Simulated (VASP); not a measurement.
# ScPt (Pm-3m) in VASP: single point with PBEsol

Aim: the single point of ScPt with PBEsol.

All numbers are computed with VASP 6.6.1; they aren't measurements. Logs are shortened: lines on timing, memory, paths and dates and some standing lists are left out, and cuts for length are marked.

## Step 1: The cell of the first run

It takes space group Pm-3m (No. 221, cubic). The conventional cell has a = 3.270 Å, b = 3.270 Å, c = 3.270 Å, α = 90.00°, β = 90.00°, γ = 90.00°. Within 3.7 Å of Sc (site symmetry m-3m) lie 8 Pt at 2.83 Å and 6 Sc at 3.27 Å. Within 3.7 Å of Pt (site symmetry m-3m) lie 8 Sc at 2.83 Å and 6 Pt at 3.27 Å.

## Step 2: Single point, PBEsol

File INCAR:

```
ALGO     = Normal         # electronic algorithm
EDIFF    = 1E-6           # SCF threshold, eV
ENCUT    = 500            # plane-wave cutoff, eV
GGA      = PS             # functional
GGA_COMPAT= F            
ISIF     = 2              # what is computed and relaxed
ISMEAR   = -1             # smearing method
LASPH    = T              # aspherical terms in the spheres
LCHARG   = F              # write CHGCAR
LREAL    = F              # projectors in reciprocal space
LWAVE    = F              # write WAVECAR
NBANDS   = 18             # bands
NELM     = 120            # most SCF steps
PREC     = Accurate       # precision mode
SIGMA    = 0.0272         # smearing width, eV
```

File KPOINTS:

```
k-points
0
Gamma
  8 8 8
```

File POSCAR:

```
ScPt
1.0
    3.2700000000      0.0000000000      0.0000000000
    0.0000000000      3.2700000000      0.0000000000
    0.0000000000      0.0000000000      3.2700000000
Sc Pt
1 1
Direct
    0.5000000000      0.5000000000      0.5000000000
    0.0000000000      0.0000000000      0.0000000000
```

Potentials or basis: VASP PAW PBE potentials, release 64 (Sc_sv, Pt).

The run is started by

```
$ cat potpaw_PBE.64/Sc_sv/POTCAR potpaw_PBE.64/Pt/POTCAR > POTCAR
$ mpirun -np 1 vasp_std > vasp.out
```

OUTCAR:

```text
EDIFF = 1E-6
   ENCUT = 500
   GGA = PS
   ISIF = 2
   ISMEAR = -1
   LASPH = T
   LREAL = F
   NELM = 120
   PREC = Accurate

 ion  position               nearest neighbor table
   1  0.500  0.500  0.500-   2 2.83   2 2.83   2 2.83   2 2.83   2 2.83   2 2.83   2 2.83   2 2.83

   2  0.000  0.000  0.000-   1 2.83   1 2.83   1 2.83   1 2.83   1 2.83   1 2.83   1 2.83   1 2.83

  LATTYP: Found a simple cubic cell.
 ALAT       =     3.2700000000

  Lattice vectors:

 A1 = (   3.2700000000,   0.0000000000,   0.0000000000)
 A2 = (   0.0000000000,   3.2700000000,   0.0000000000)
 A3 = (   0.0000000000,   0.0000000000,   3.2700000000)

Analysis of symmetry for initial positions (statically):
=====================================================================
 Subroutine PRICEL returns:
 Original cell was already a primitive cell.

 Routine SETGRP: Setting up the symmetry group for a
 simple cubic supercell.

 Subroutine GETGRP returns: Found 48 space group operations
 (whereof 48 operations were pure point group operations)
 out of a pool of 48 trial point group operations.

The static configuration has the point symmetry O_h .

Analysis of symmetry for dynamics (positions and initial velocities):
=====================================================================
 Subroutine PRICEL returns:
 Original cell was already a primitive cell.

 Routine SETGRP: Setting up the symmetry group for a
 simple cubic supercell.

 Subroutine GETGRP returns: Found 48 space group operations
 (whereof 48 operations were pure point group operations)
 out of a pool of 48 trial point group operations.

The dynamic configuration has the point symmetry O_h .

 Subroutine INISYM returns: Found 48 space group operations
 (whereof 48 operations are pure point group operations),
 and found     1 'primitive' translations

----------------------------------------------------------------------------------------

                                     Primitive cell

  volume of cell :      34.9658

  direct lattice vectors                    reciprocal lattice vectors
     3.270000000  0.000000000  0.000000000     0.305810398  0.000000000  0.000000000
     0.000000000  3.270000000  0.000000000     0.000000000  0.305810398  0.000000000
[... 80 lines left out ...]
   LNONCOLLINEAR =      F non collinear calculations
   LSORBIT =      F    spin-orbit coupling
   LASPH  =      T    aspherical Exc in radial PAW
   ENCUT  =  500.0 eV  36.75 Ry    6.06 a.u.   5.96  5.96  5.96*2*pi/ulx,y,z
   NELM   =    120;   NELMIN=  2; NELMDL= -5     # of ELM steps
   EDIFF  = 0.1E-05   stopping-criterion for ELM
   LREAL  =      F    real-space projection
   EDIFFG = 0.1E-04   stopping-criterion for IOM
   NSW    =      0    number of steps for IOM
   IBRION =     -1    ionic relax: 0-MD 1-quasi-New 2-CG
   NFREE  =      0    steps in history (QN), initial steepest desc. (CG)
   ISIF   =      2    stress and relaxation
   ISYM   =      2    0-nonsym 1-usesym 2-fastsym
   POTIM  = 0.5000    time-step for ionic-motion
   TEBEG  =    0.0;   TEEND  =   0.0 temperature during run
   PSTRESS=    0.0 pullay stress
   NELECT =      21.0000    total number of electrons
   NUPDOWN=      -1.0000    fix difference up-down
   EMIN   =  10.00;   EMAX   =-10.00  energy-range for DOS
   EFERMI =   0.00;   METHOD = LEGACY
   ISMEAR =    -1;   SIGMA  =   0.03  broadening in eV -4-tet -1-fermi 0-gaus
   EFERMI_NEDOS =   21; number of points for ismear=-14 and -15
   IALGO  =     38    algorithm
   IMIX   =      4    mixing-type and parameters
     AMIX     =   0.40;   BMIX     =  1.00
     AMIX_MAG =   1.60;   BMIX_MAG =  1.00
  volume/ion in A,a.u.               =      17.48       117.98
  Fermi-wavevector in a.u.,A,eV,Ry     =   1.381233  2.610151 25.957245  1.907804
  Thomas-Fermi vector in A             =   2.506036
   LORBIT       =      0    0 simple, 1 ext, 2 COOP (PROOUT), +10 PAW based schemes
   GGA     = PS    functional components
   LHFCALC =     F    Hartree Fock is set to
   AEXX    =    0.0000 exact exchange contribution
   IVDW    =     0    specifies the selected vdW correction
   LEPSILON=     F    determine dielectric tensor
   LRPA    =     F    only Hartree local field effects (RPA)
 non-spin polarized calculation
  energy-cutoff  :      500.00
  volume of cell :       34.97
 maximum number of plane-waves:       912
 NGX is ok and might be reduce to    24
   NGX = 11   NGY = 11   NGZ = 11

 number of electron      20.9999992 magnetization

 Free energy of the ion-electron system (eV)
  ---------------------------------------------------
  ext. energy  EPLUGINS =         0.00000000
  ---------------------------------------------------
  free energy    TOTEN  =       -15.97094312 eV

  energy without entropy =      -15.96673936  energy(sigma->0) =      -15.96884124

 E-fermi :   8.0112     XC(G=0): -12.1154

 val. band max:        7.9723151096   @ k =   0.3750   0.0000   0.0000
 cond. band min:       8.0418567200   @ k =   0.3750   0.0000   0.0000
 fundamental gap:      0.0695416103
 Fermi energy:         8.0112366597

 k-point     1 :       0.0000    0.0000    0.0000
  band No.  band energies     occupation
      1     -41.6982      2.00000
      2     -20.3177      2.00000
      3     -20.3177      2.00000
      4     -20.3177      2.00000
      5      -0.2485      2.00000
      6       2.6537      2.00000
[... 481 lines left out ...]
      5       2.7242      2.00000
      6       2.8491      2.00000
[... 10 lines left out ...]
     17      14.8303      0.00000
     18      17.4120      0.00000

 [... further k-points ...]

------------------------ aborting loop because EDIFF is reached ----------------------------------------

  FORCE on cell =-STRESS in cart. coord.  units (eV):
  Direction    XX          YY          ZZ          XY          YZ          ZX
  --------------------------------------------------------------------------------------
  -------------------------------------------------------------------------------------
  Total       -0.2993700     -0.2993700     -0.2993700     -0.0000000     -0.0000000     -0.0000000
  in kB      -13.7175219    -13.7175219    -13.7175219     -0.0000000     -0.0000000     -0.0000000
  external PRESSURE =     -13.7175219 kB  Pullay stress =       0.0000000 kB

 VOLUME and BASIS-vectors are now :
 -----------------------------------------------------------------------------
  energy-cutoff  :      500.00
  volume of cell :       34.97
      direct lattice vectors                 reciprocal lattice vectors
     3.270000000  0.000000000  0.000000000     0.305810398  0.000000000  0.000000000
     0.000000000  3.270000000  0.000000000     0.000000000  0.305810398  0.000000000
     0.000000000  0.000000000  3.270000000     0.000000000  0.000000000  0.305810398

 POSITION                                       TOTAL-FORCE (eV/Angst)
 -----------------------------------------------------------------------------------
      1.63500      1.63500      1.63500         0.000000      0.000000      0.000000
      0.00000      0.00000      0.00000         0.000000      0.000000      0.000000
 -----------------------------------------------------------------------------------
    total drift:                                0.000000      0.000000     -0.000000

  FREE ENERGIE OF THE ION-ELECTRON SYSTEM (eV)
  ---------------------------------------------------
  free  energy   TOTEN  =       -15.9709431166 eV

  energy  without entropy=      -15.9667393616  energy(sigma->0) =      -15.96884124
```

stdout:

```text
POSCAR found type information on POSCAR ScPt
 POSCAR found :  2 types and       2 ions
 scaLAPACK will be used
 -----------------------------------------------------------------------------
|                                                                             |
|                                                                             |
|     You enforced a specific xc type in the INCAR file but a different       |
|     I HOPE YOU KNOW WHAT YOU ARE DOING!                                     |
|                                                                             |
 -----------------------------------------------------------------------------

 LDA part: xc-table for (Slater+PW92), standard interpolation
 POSCAR, INCAR and KPOINTS ok, starting setup
 FFT: planning ... GRIDC
 FFT: planning ... GRID_SOFT
 FFT: planning ... GRID
 WAVECAR not read
 entering main loop
```

Run time: 28 s. Hardware: 1 thread of Intel Xeon 8259CL, shared host; peak memory 0.15 GiB.

What came out:

* Free energy: -15.9709 eV
* Pressure: -1.4 GPa
* Band gap on the k mesh: zero (an odd number of electrons rules out a gap without spin polarisation)

Caveat: the PAW data sets were made with another functional, which shifts forces and pressure a little; spin-orbit coupling is left out, which moves the levels of the heavy elements.

The gap in the log of VASP goes by the Fermi energy; the results here count the filled bands.